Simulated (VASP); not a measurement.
# Si (P6_3/mmc) in VASP: notebook

The runs below take Si through single point, with PBE.

Everything below comes from runs of VASP 6.6.1. Logs are shortened: lines on timing, memory, paths and dates and some standing lists are left out, and cuts for length are marked.

## (1) The cell of the first run

Symmetry: P6_3/mmc, No. 194, hexagonal system. Conventional cell: a = 2.632 Å, b = 2.632 Å, c = 4.502 Å, α = 90.00°, β = 90.00°, γ = 120.00°. Within 3.5 Å of Si (site symmetry -6m2) lie 12 Si at 2.63 to 2.72 Å.

This isn't the form of Si at room conditions, which is diamond.

## (2) Single point, PBE (13.50 Å³/atom)

Contents of INCAR:

```
PREC = Accurate ; ENCUT = 520
EDIFF = 1E-7 ; ISMEAR = 0
SIGMA = 0.1 ; LREAL = F
LASPH = T ; NELM = 100
ALGO = Normal ; ISIF = 2
LWAVE = F ; LCHARG = F
GGA = PE ; NBANDS = 11
```

Contents of KPOINTS:

```
regular mesh
0
Gamma
  18 18 10
```

Contents of POSCAR:

```
Si
1.0
    2.6319834254      0.0000000000      0.0000000000
   -1.3159917127      2.2793645088      0.0000000000
    0.0000000000      0.0000000000      4.5020760206
Si
2
Direct
    0.3333333333      0.6666666667      0.2500000000
    0.6666666667      0.3333333333      0.7500000000
```

Potentials or basis: VASP PAW PBE potentials, release 64 (Si).

Started as:

```
> cat potpaw_PBE.64/Si/POTCAR > POTCAR
> mpirun -np 1 vasp_std > vasp.out
```

OUTCAR:

```text
PREC = Accurate
   ENCUT = 520
   EDIFF = 1E-7
   ISMEAR = 0
   LREAL = F
   LASPH = T
   NELM = 100
   ISIF = 2
   GGA = PE

 ion  position               nearest neighbor table
   1  0.333  0.667  0.250-   2 2.72   2 2.72   2 2.72   2 2.72   2 2.72   2 2.72
   2  0.667  0.333  0.750-   1 2.72   1 2.72   1 2.72   1 2.72   1 2.72   1 2.72

  LATTYP: Found a hexagonal cell.
 ALAT       =     2.6319834254
 C/A-ratio  =     1.7105259772

  Lattice vectors:

 A1 = (   2.6319834254,   0.0000000000,   0.0000000000)
 A2 = (  -1.3159917127,   2.2793645088,   0.0000000000)
 A3 = (   0.0000000000,   0.0000000000,   4.5020760206)

Analysis of symmetry for initial positions (statically):
=====================================================================
 Subroutine PRICEL returns:
 Original cell was already a primitive cell.

 Routine SETGRP: Setting up the symmetry group for a
 hexagonal supercell.

 Subroutine GETGRP returns: Found 24 space group operations
 (whereof 12 operations were pure point group operations)
 out of a pool of 24 trial point group operations.

The static configuration has the point symmetry D_3d.
 The point group associated with its full space group is D_6h.

Analysis of symmetry for dynamics (positions and initial velocities):
=====================================================================
 Subroutine PRICEL returns:
 Original cell was already a primitive cell.

 Routine SETGRP: Setting up the symmetry group for a
 hexagonal supercell.

 Subroutine GETGRP returns: Found 24 space group operations
 (whereof 12 operations were pure point group operations)
 out of a pool of 24 trial point group operations.

The dynamic configuration has the point symmetry D_3d.
 The point group associated with its full space group is D_6h.

 Subroutine INISYM returns: Found 24 space group operations
 (whereof 12 operations are pure point group operations),
 and found     1 'primitive' translations

----------------------------------------------------------------------------------------

                                     Primitive cell

  volume of cell :      27.0091

  direct lattice vectors                    reciprocal lattice vectors
     2.631983425  0.000000000  0.000000000     0.379941602  0.219359386  0.000000000
    -1.315991713  2.279364509  0.000000000     0.000000000  0.438718773  0.000000000
     0.000000000  0.000000000  4.502076021     0.000000000  0.000000000  0.222119750

  length of vectors
     2.631983425  2.631983425  4.502076021     0.438718773  0.438718773  0.222119750

  position of ions in fractional coordinates (direct lattice)
     0.333333333  0.666666667  0.250000000
     0.666666667  0.333333333  0.750000000

  ion indices of the primitive-cell ions
   primitive index   ion index
                 1           1
                 2           2

----------------------------------------------------------------------------------------

 KPOINTS: regular mesh

Automatic generation of k-mesh.
 Grid dimensions read from file:
 generate k-points for:   18   18   10

 Generating k-lattice:

  Cartesian coordinates                     Fractional coordinates (reciprocal lattice)
     0.021107867  0.012186633  0.000000000     0.055555556  0.000000000  0.000000000
     0.000000000  0.024373265  0.000000000     0.000000000  0.055555556  0.000000000
     0.000000000  0.000000000  0.022211975     0.000000000  0.000000000  0.100000000

  Length of vectors
     0.024373265  0.024373265  0.022211975

  Shift w.r.t. Gamma in fractional coordinates (k-lattice)
     0.000000000  0.000000000  0.000000000

 Subroutine IBZKPT returns following result:
 ===========================================

 Found    222 irreducible k-points:

 Following reciprocal coordinates:
            Coordinates               Weight
  0.000000  0.000000  0.000000      1.000000
  0.055556  0.000000  0.000000      6.000000
  0.111111  0.000000  0.000000      6.000000
  0.166667  0.000000  0.000000      6.000000
  0.222222  0.000000  0.000000      6.000000
  0.277778  0.000000  0.000000      6.000000
[... 16 lines left out ...]
  0.333333  0.111111  0.000000     12.000000
  0.388889  0.111111  0.000000     12.000000
 [... further k-points ...]
   k-points           NKPTS =    222   k-points in BZ     NKDIM =    222   number of bands    NBANDS=     11
   number of dos      NEDOS =    301   number of ions     NIONS =      2
   total plane-waves  NPLWV =  14400
   dimension x,y,z NGX =    20 NGY =   20 NGZ =   36
   dimension x,y,z NGXF=    40 NGYF=   40 NGZF=   72
   ions per type =               2
   NGX,Y,Z   is equivalent  to a cutoff of  12.63, 12.63, 13.29 a.u.
   NGXF,Y,Z  is equivalent  to a cutoff of  25.27, 25.27, 26.59 a.u.
 SYSTEM =  unknown system
   PREC   = accura    normal or accurate (medium, high low for compatibility)
   ISTART =      0    job   : 0-new  1-cont  2-samecut
   ICHARG =      2    charge: 1-file 2-atom 10-const
[... 66 lines left out ...]
      3       3.4947      2.00000
      4      20.6163      0.00000
      5      20.6163      0.00000
      6      21.7683      0.00000
      7      21.7683      0.00000
      8      21.9620      0.00000
      9      22.0206      0.00000
     10      25.0411      0.00000
     11      25.7246      0.00000

 k-point     2 :       0.0556    0.0000    0.0000
  band No.  band energies     occupation
      1      -3.9202      2.00000
      2       2.7015      2.00000
      3       3.5763      2.00000
      4      19.1577      0.00000
      5      19.8131      0.00000
      6      21.2892      0.00000
      7      21.9561      0.00000
      8      22.6618      0.00000
      9      22.8778      0.00000
     10      24.3304      0.00000
     11      24.8706      0.00000

 k-point     3 :       0.1111    0.0000    0.0000
  band No.  band energies     occupation
      1      -3.6612      2.00000
      2       2.9563      2.00000
      3       3.8211      2.00000
      4      16.8816      0.00000
      5      18.7501      0.00000
      6      20.6142      0.00000
      7      21.8179      0.00000
      8      22.2558      0.00000
      9      23.3590      0.00000
     10      23.5630      0.00000
     11      24.6833      0.00000

 k-point     4 :       0.1667    0.0000    0.0000
  band No.  band energies     occupation
      1      -3.2302      2.00000
      2       3.3795      2.00000
      3       4.2286      2.00000
      4      14.5532      0.00000
      5      17.7960      0.00000
      6      19.8411      0.00000
      7      20.2281      0.00000
      8      20.9601      0.00000
      9      22.7048      0.00000
     10      23.6977      0.00000
     11      23.8747      0.00000

 k-point     5 :       0.2222    0.0000    0.0000
  band No.  band energies     occupation
      1      -2.6286      2.00000
      2       3.9684      2.00000
      3       4.7982      2.00000
      4      12.2940      0.00000
      5      16.9810      0.00000
      6      18.1628      0.00000
      7      19.1234      0.00000
      8      19.1950      0.00000
      9      21.9954      0.00000
     10      23.5749      0.00000
     11      24.0255      0.00000
[... 211 lines left out ...]
 k-point    21 :       0.2222    0.1111    0.0000
  band No.  band energies     occupation
      1      -1.6016      2.00000
      2       4.9668      2.00000
      3       5.7713      2.00000
      4      10.3820      2.00000
      5      13.2312      0.00000
      6      16.4295      0.00000
      7      17.3039      0.00000
      8      18.9920      0.00000
      9      20.9351      0.00000
     10      21.8188      0.00000
     11      24.6770      0.00000

 k-point    22 :       0.2778    0.1111    0.0000
  band No.  band energies     occupation
      1      -0.6653      2.00000
      2       5.8586      2.00000
      3       6.6572      2.00000
      4       8.3874      2.00000
      5      12.6613      0.00000
      6      14.5775      0.00000
      7      15.4521      0.00000
      8      18.5036      0.00000
      9      20.2826      0.00000
     10      21.3534      0.00000
     11      25.2647      0.00000

 k-point    23 :       0.3333    0.1111    0.0000
  band No.  band energies     occupation
      1       0.4340      2.00000
      2       6.3188      2.00000
      3       7.1169      2.00000
      4       7.6898      2.00000
      5      12.1725      0.00000
      6      12.9121      0.00000
      7      13.6879      0.00000
      8      18.1510      0.00000
      9      19.8382      0.00000
     10      21.0074      0.00000
     11      25.9044      0.00000

 k-point    24 :       0.3889    0.1111    0.0000
  band No.  band energies     occupation
      1       1.6887      2.00000
      2       4.7180      2.00000
      3       8.2016      2.00000
      4       8.8271      2.00000
      5      11.0572      1.42133
      6      12.1000      0.00000
      7      12.1645      0.00000
      8      17.9382      0.00000
      9      19.5768      0.00000
     10      20.7956      0.00000
     11      26.0304      0.00000

 [... further k-points ...]

------------------------ aborting loop because EDIFF is reached ----------------------------------------

  FORCE on cell =-STRESS in cart. coord.  units (eV):
  Direction    XX          YY          ZZ          XY          YZ          ZX
  --------------------------------------------------------------------------------------
  -------------------------------------------------------------------------------------
  Total        1.0431280      1.0431280      1.0243148      0.0000000      0.0000000      0.0000000
  in kB       61.8783084     61.8783084     60.7623123      0.0000000      0.0000000      0.0000000
  external PRESSURE =      61.5063097 kB  Pullay stress =       0.0000000 kB

 VOLUME and BASIS-vectors are now :
 -----------------------------------------------------------------------------
  energy-cutoff  :      520.00
  volume of cell :       27.01
      direct lattice vectors                 reciprocal lattice vectors
     2.631983425  0.000000000  0.000000000     0.379941602  0.219359386  0.000000000
    -1.315991713  2.279364509  0.000000000     0.000000000  0.438718773  0.000000000
     0.000000000  0.000000000  4.502076021     0.000000000  0.000000000  0.222119750

 POSITION                                       TOTAL-FORCE (eV/Angst)
 -----------------------------------------------------------------------------------
     -0.00000      1.51958      1.12552        -0.000000     -0.000000      0.000000
      1.31599      0.75979      3.37656         0.000000      0.000000      0.000000
 -----------------------------------------------------------------------------------
    total drift:                               -0.000000      0.000000     -0.000000

  FREE ENERGIE OF THE ION-ELECTRON SYSTEM (eV)
  ---------------------------------------------------
  free  energy   TOTEN  =        -9.8078846363 eV

  energy  without entropy=       -9.8043169361  energy(sigma->0) =       -9.80610079
```

Wall time 100 s (1 thread of Intel Xeon 8259CL, shared host); peak memory 0.17 GiB.

Results:

```yaml
Free_energy: -9.8079 eV
Pressure: 6.2 GPa
Band_gap_on_the_k_mesh: zero (bands 4 and 5 overlap by 13.37 eV)
```

Levels at points of the mesh, in eV from the Fermi level:
| k point | band 1 | band 2 | band 3 | band 4 | band 5 | band 6 | band 7 | band 8 | band 9 |
| --- | --- | --- | --- | --- | --- | --- | --- | --- | --- |
| (0.00, 0.00, 0.00) | -15.10 | -8.48 | -7.60 | 9.52 | 9.52 | 10.67 | 10.67 | 10.87 | 10.92 |
| (0.50, 0.00, 0.00) | -8.46 | -7.97 | -2.02 | -1.70 | -1.46 | -0.18 | 4.02 | 6.16 | 9.23 |
| (0.00, 0.00, 0.50) | -13.32 | -13.32 | 0.43 | 0.43 | 10.92 | 10.92 | 10.92 | 10.92 | 12.32 |
| (0.50, 0.00, 0.50) | -6.78 | -6.78 | -6.19 | -6.19 | 5.56 | 5.56 | 5.94 | 5.94 | 6.78 |

Caveat: the cell stands under pressure.

## (3) Single point, PBE (13.94 Å³/atom)

This run uses another cell than the first one, of 13.94 Å³/atom.

Contents of INCAR:

```
SYSTEM = Si
  PREC = Accurate
  ENCUT = 520
  EDIFF = 1E-6
  ISMEAR = 0
  SIGMA = 0.1
  LREAL = .FALSE.
  LASPH = .TRUE.
  NELM = 60
  ALGO = Normal
  ISIF = 2
  LWAVE = .FALSE.
  LCHARG = .FALSE.
  GGA = PE
  NBANDS = 11
```

Contents of KPOINTS:

```
Automatic mesh
0
G
  18 18 10
  0 0 0
```

Contents of POSCAR:

```
Si
1.0
    2.6590764749      0.0000000000      0.0000000000
   -1.3295382374      2.3028277779      0.0000000000
    0.0000000000      0.0000000000      4.5515712886
Si
2
Direct
    0.3333333333      0.6666666667      0.2500000000
    0.6666666667      0.3333333333      0.7500000000
```

Potentials or basis: VASP PAW PBE potentials, release 64 (Si).

Started as:

```
> cat potpaw_PBE.64/Si/POTCAR > POTCAR
> mpirun -np 1 vasp_std > vasp.out
```

Run time: 68 s. Hardware: 1 thread of Intel Xeon 8259CL, shared host; peak memory 0.17 GiB.

The run converged. Its results:

* Free energy: -9.8318 eV
* Pressure: 2.8 GPa
* Band gap on the k mesh: zero (bands 4 and 5 overlap by 12.97 eV)

Levels at points of the mesh, in eV from the Fermi level:
```csv
k point,band 1,band 2,band 3,band 4,band 5,band 6,band 7,band 8
"(0.00, 0.00, 0.00)",-14.80,-8.38,-7.39,9.26,9.26,10.48,10.48,10.49
"(0.50, 0.00, 0.00)",-8.32,-7.78,-2.02,-1.62,-1.55,-0.08,3.92,6.07
"(0.00, 0.00, 0.50)",-13.06,-13.06,0.42,0.42,10.60,10.60,10.60,10.60
"(0.50, 0.00, 0.50)",-6.64,-6.64,-6.07,-6.07,5.42,5.42,5.74,5.74
```

## (4) Single point, PBE

This run uses another cell than the first one, of 14.37 Å³/atom.

Contents of INCAR:

```
SYSTEM = Si
PREC     = Accurate       ! precision mode
ENCUT    = 520            ! plane-wave cutoff, eV
EDIFF    = 1E-7           ! SCF threshold, eV
ISMEAR   = 0              ! smearing method
SIGMA    = 0.1            ! smearing width, eV
LREAL    = .False.        ! projectors in reciprocal space
LASPH    = .True.         ! aspherical terms in the spheres
NELM     = 60             ! most SCF steps
ALGO     = Normal         ! electronic algorithm
ISIF     = 2              ! what is computed and relaxed
LWAVE    = .False.        ! write WAVECAR
LCHARG   = .False.        ! write CHGCAR
GGA      = PE             ! functional
NBANDS   = 11             ! bands
```

Contents of KPOINTS:

```
Automatic mesh
0
Gamma
  18 18 10
  0 0 0
```

Contents of POSCAR:

```
Si
1.0
    2.6856750070      0.0000000000      0.0000000000
   -1.3428375035      2.3258627824      0.0000000000
    0.0000000000      0.0000000000      4.5998572619
Si
2
Direct
    0.3333333333      0.6666666667      0.2500000000
    0.6666666667      0.3333333333      0.7500000000
```

Started as:

```
> cat potpaw_PBE.64/Si/POTCAR > POTCAR
> mpirun -np 1 vasp_std > vasp.out
```

Run time: 100 s. Hardware: 1 thread of Intel Xeon 8259CL, shared host; peak memory 0.17 GiB.

The run converged. Its results:

| Property | Result |
| --- | --- |
| Free energy | -9.8391 eV |
| Pressure | 0.0 GPa |
| Band gap on the k mesh | zero (bands 4 and 5 overlap by 12.60 eV) |

Levels at points of the mesh, in eV from the Fermi level:
```
           k point  band 2  band 3  band 4  band 5  band 6  band 7
(0.00, 0.00, 0.00)   -8.29   -7.17    9.01    9.01   10.15   10.30
(0.50, 0.00, 0.00)   -7.59   -2.01   -1.63   -1.55    0.02    3.82
(0.00, 0.00, 0.50)  -12.81    0.41    0.41   10.29   10.29   10.29
(0.50, 0.00, 0.50)   -6.52   -5.95   -5.95    5.29    5.29    5.54
```

## (5) Single point, PBE (14.80 Å³/atom)

This run uses another cell than the first one, of 14.80 Å³/atom.

Contents of INCAR:

```
ALGO = Normal
EDIFF = 1E-7
ENCUT = 520
GGA = PE
ISIF = 2
ISMEAR = 0
LASPH = True
LCHARG = False
LREAL = False
LWAVE = False
NBANDS = 11
NELM = 80
PREC = Accurate
SIGMA = 0.1
```

Contents of KPOINTS:

```
k-points
0
Gamma
  18 18 10
```

Contents of POSCAR:

```
Si
1.0
    2.7115527132      0.0000000000      0.0000000000
   -1.3557763566      2.3482735334      0.0000000000
    0.0000000000      0.0000000000      4.6478530859
Si
2
Direct
    0.3333333333      0.6666666667      0.2500000000
    0.6666666667      0.3333333333      0.7500000000
```

Started as:

```
> cat potpaw_PBE.64/Si/POTCAR > POTCAR
> mpirun -np 1 vasp_std > vasp.out
```

It took 87 s on 1 thread of Intel Xeon 8259CL, shared host; peak memory 0.18 GiB.

It converged, with:

```
Free energy            : -9.8324 eV
Pressure               : -2.5 GPa
Band gap on the k mesh : zero (bands 4 and 5 overlap by 12.35 eV)
```

Levels at points of the mesh, in eV from the Fermi level:
| k point | band 2 | band 3 | band 4 | band 5 | band 6 | band 7 |
| --- | --- | --- | --- | --- | --- | --- |
| (0.00, 0.00, 0.00) | -8.20 | -6.97 | 8.78 | 8.78 | 9.82 | 10.12 |
| (0.50, 0.00, 0.00) | -7.41 | -2.00 | -1.71 | -1.47 | 0.12 | 3.74 |
| (0.00, 0.00, 0.50) | -12.56 | 0.40 | 0.40 | 10.00 | 10.00 | 10.00 |
| (0.50, 0.00, 0.50) | -6.40 | -5.82 | -5.82 | 5.17 | 5.17 | 5.36 |

## (6) Single point, PBE (15.23 Å³/atom)

This run uses another cell than the first one, of 15.23 Å³/atom.

Contents of INCAR:

```
SYSTEM = Si
ALGO = Normal ; EDIFF = 1E-6
ENCUT = 520 ; GGA = PE
ISIF = 2 ; ISMEAR = 0
LASPH = .True. ; LCHARG = .True.
LELF = .True. ; LREAL = .False.
LVHAR = .True. ; LWAVE = .False.
NBANDS = 11 ; NELM = 80
PREC = Accurate ; SIGMA = 0.1
```

Contents of KPOINTS:

```
k-points
0
Gamma
  18 18 10
  0 0 0
```

Contents of POSCAR:

```
Si
1.0
    2.7376269350      0.0000000000      0.0000000000
   -1.3688134675      2.3708544718      0.0000000000
    0.0000000000      0.0000000000      4.6925467227
Si
2
Direct
    0.3333333333      0.6666666667      0.2500000000
    0.6666666667      0.3333333333      0.7500000000
```

Potentials or basis: VASP PAW PBE potentials, release 64 (Si).

Started as:

```
> cat potpaw_PBE.64/Si/POTCAR > POTCAR
> mpirun -np 1 vasp_std > vasp.out
```

It took 79 s on 1 thread of Intel Xeon 8259CL, shared host; peak memory 0.18 GiB.

The run converged. Its results:

| Property | Result |
| --- | --- |
| Free energy | -9.8135 eV |
| Pressure | -4.5 GPa |
| Band gap on the k mesh | zero (bands 4 and 5 overlap by 12.09 eV) |

Stress tensor (GPa, compression positive):
```
-4.59  0.00  0.00
 0.00 -4.59  0.00
 0.00  0.00 -4.42
```

Levels at points of the mesh, in eV from the Fermi level:
| k point | band 1 | band 2 | band 3 | band 4 | band 5 | band 6 | band 7 | band 8 | band 9 |
| --- | --- | --- | --- | --- | --- | --- | --- | --- | --- |
| (0.00, 0.00, 0.00) | -13.96 | -8.10 | -6.78 | 8.55 | 8.55 | 9.53 | 9.92 | 9.92 | 10.55 |
| (0.50, 0.00, 0.00) | -7.92 | -7.25 | -1.98 | -1.78 | -1.40 | 0.21 | 3.65 | 5.86 | 8.13 |
| (0.00, 0.00, 0.50) | -12.33 | -12.33 | 0.40 | 0.40 | 9.71 | 9.71 | 9.71 | 9.71 | 11.84 |
| (0.50, 0.00, 0.50) | -6.31 | -6.31 | -5.69 | -5.69 | 5.05 | 5.05 | 5.20 | 5.20 | 6.78 |

Caveat: the cell stands under tension.

## (7) Overview

| cell | gap on the mesh (eV) | pressure (GPa) |
| --- | --- | --- |
| a = 2.632, b = 2.632, c = 4.502 Å, angles 90.0, 90.0, 120.0°, 2 atoms | none | 6.2 |
| a = 2.659, b = 2.659, c = 4.552 Å, angles 90.0, 90.0, 120.0°, 2 atoms | none | 2.8 |
| a = 2.686, b = 2.686, c = 4.600 Å, angles 90.0, 90.0, 120.0°, 2 atoms | none | 0.0 |
| a = 2.712, b = 2.712, c = 4.648 Å, angles 90.0, 90.0, 120.0°, 2 atoms | none | -2.5 |
| a = 2.738, b = 2.738, c = 4.693 Å, angles 90.0, 90.0, 120.0°, 2 atoms | none | -4.5 |

Alike in all rows: task single point; level PBE; potentials or basis VASP PAW PBE potentials, release 64 (Si); no spin polarisation; k mesh 18 × 18 × 10; cutoff (eV) 520; smearing gaussian 0.1 eV.

Caveats: the cell stands under pressure (at least some runs); the cell stands under tension (at least some runs).

Absolute energies hang on the potentials; compare differences alone.
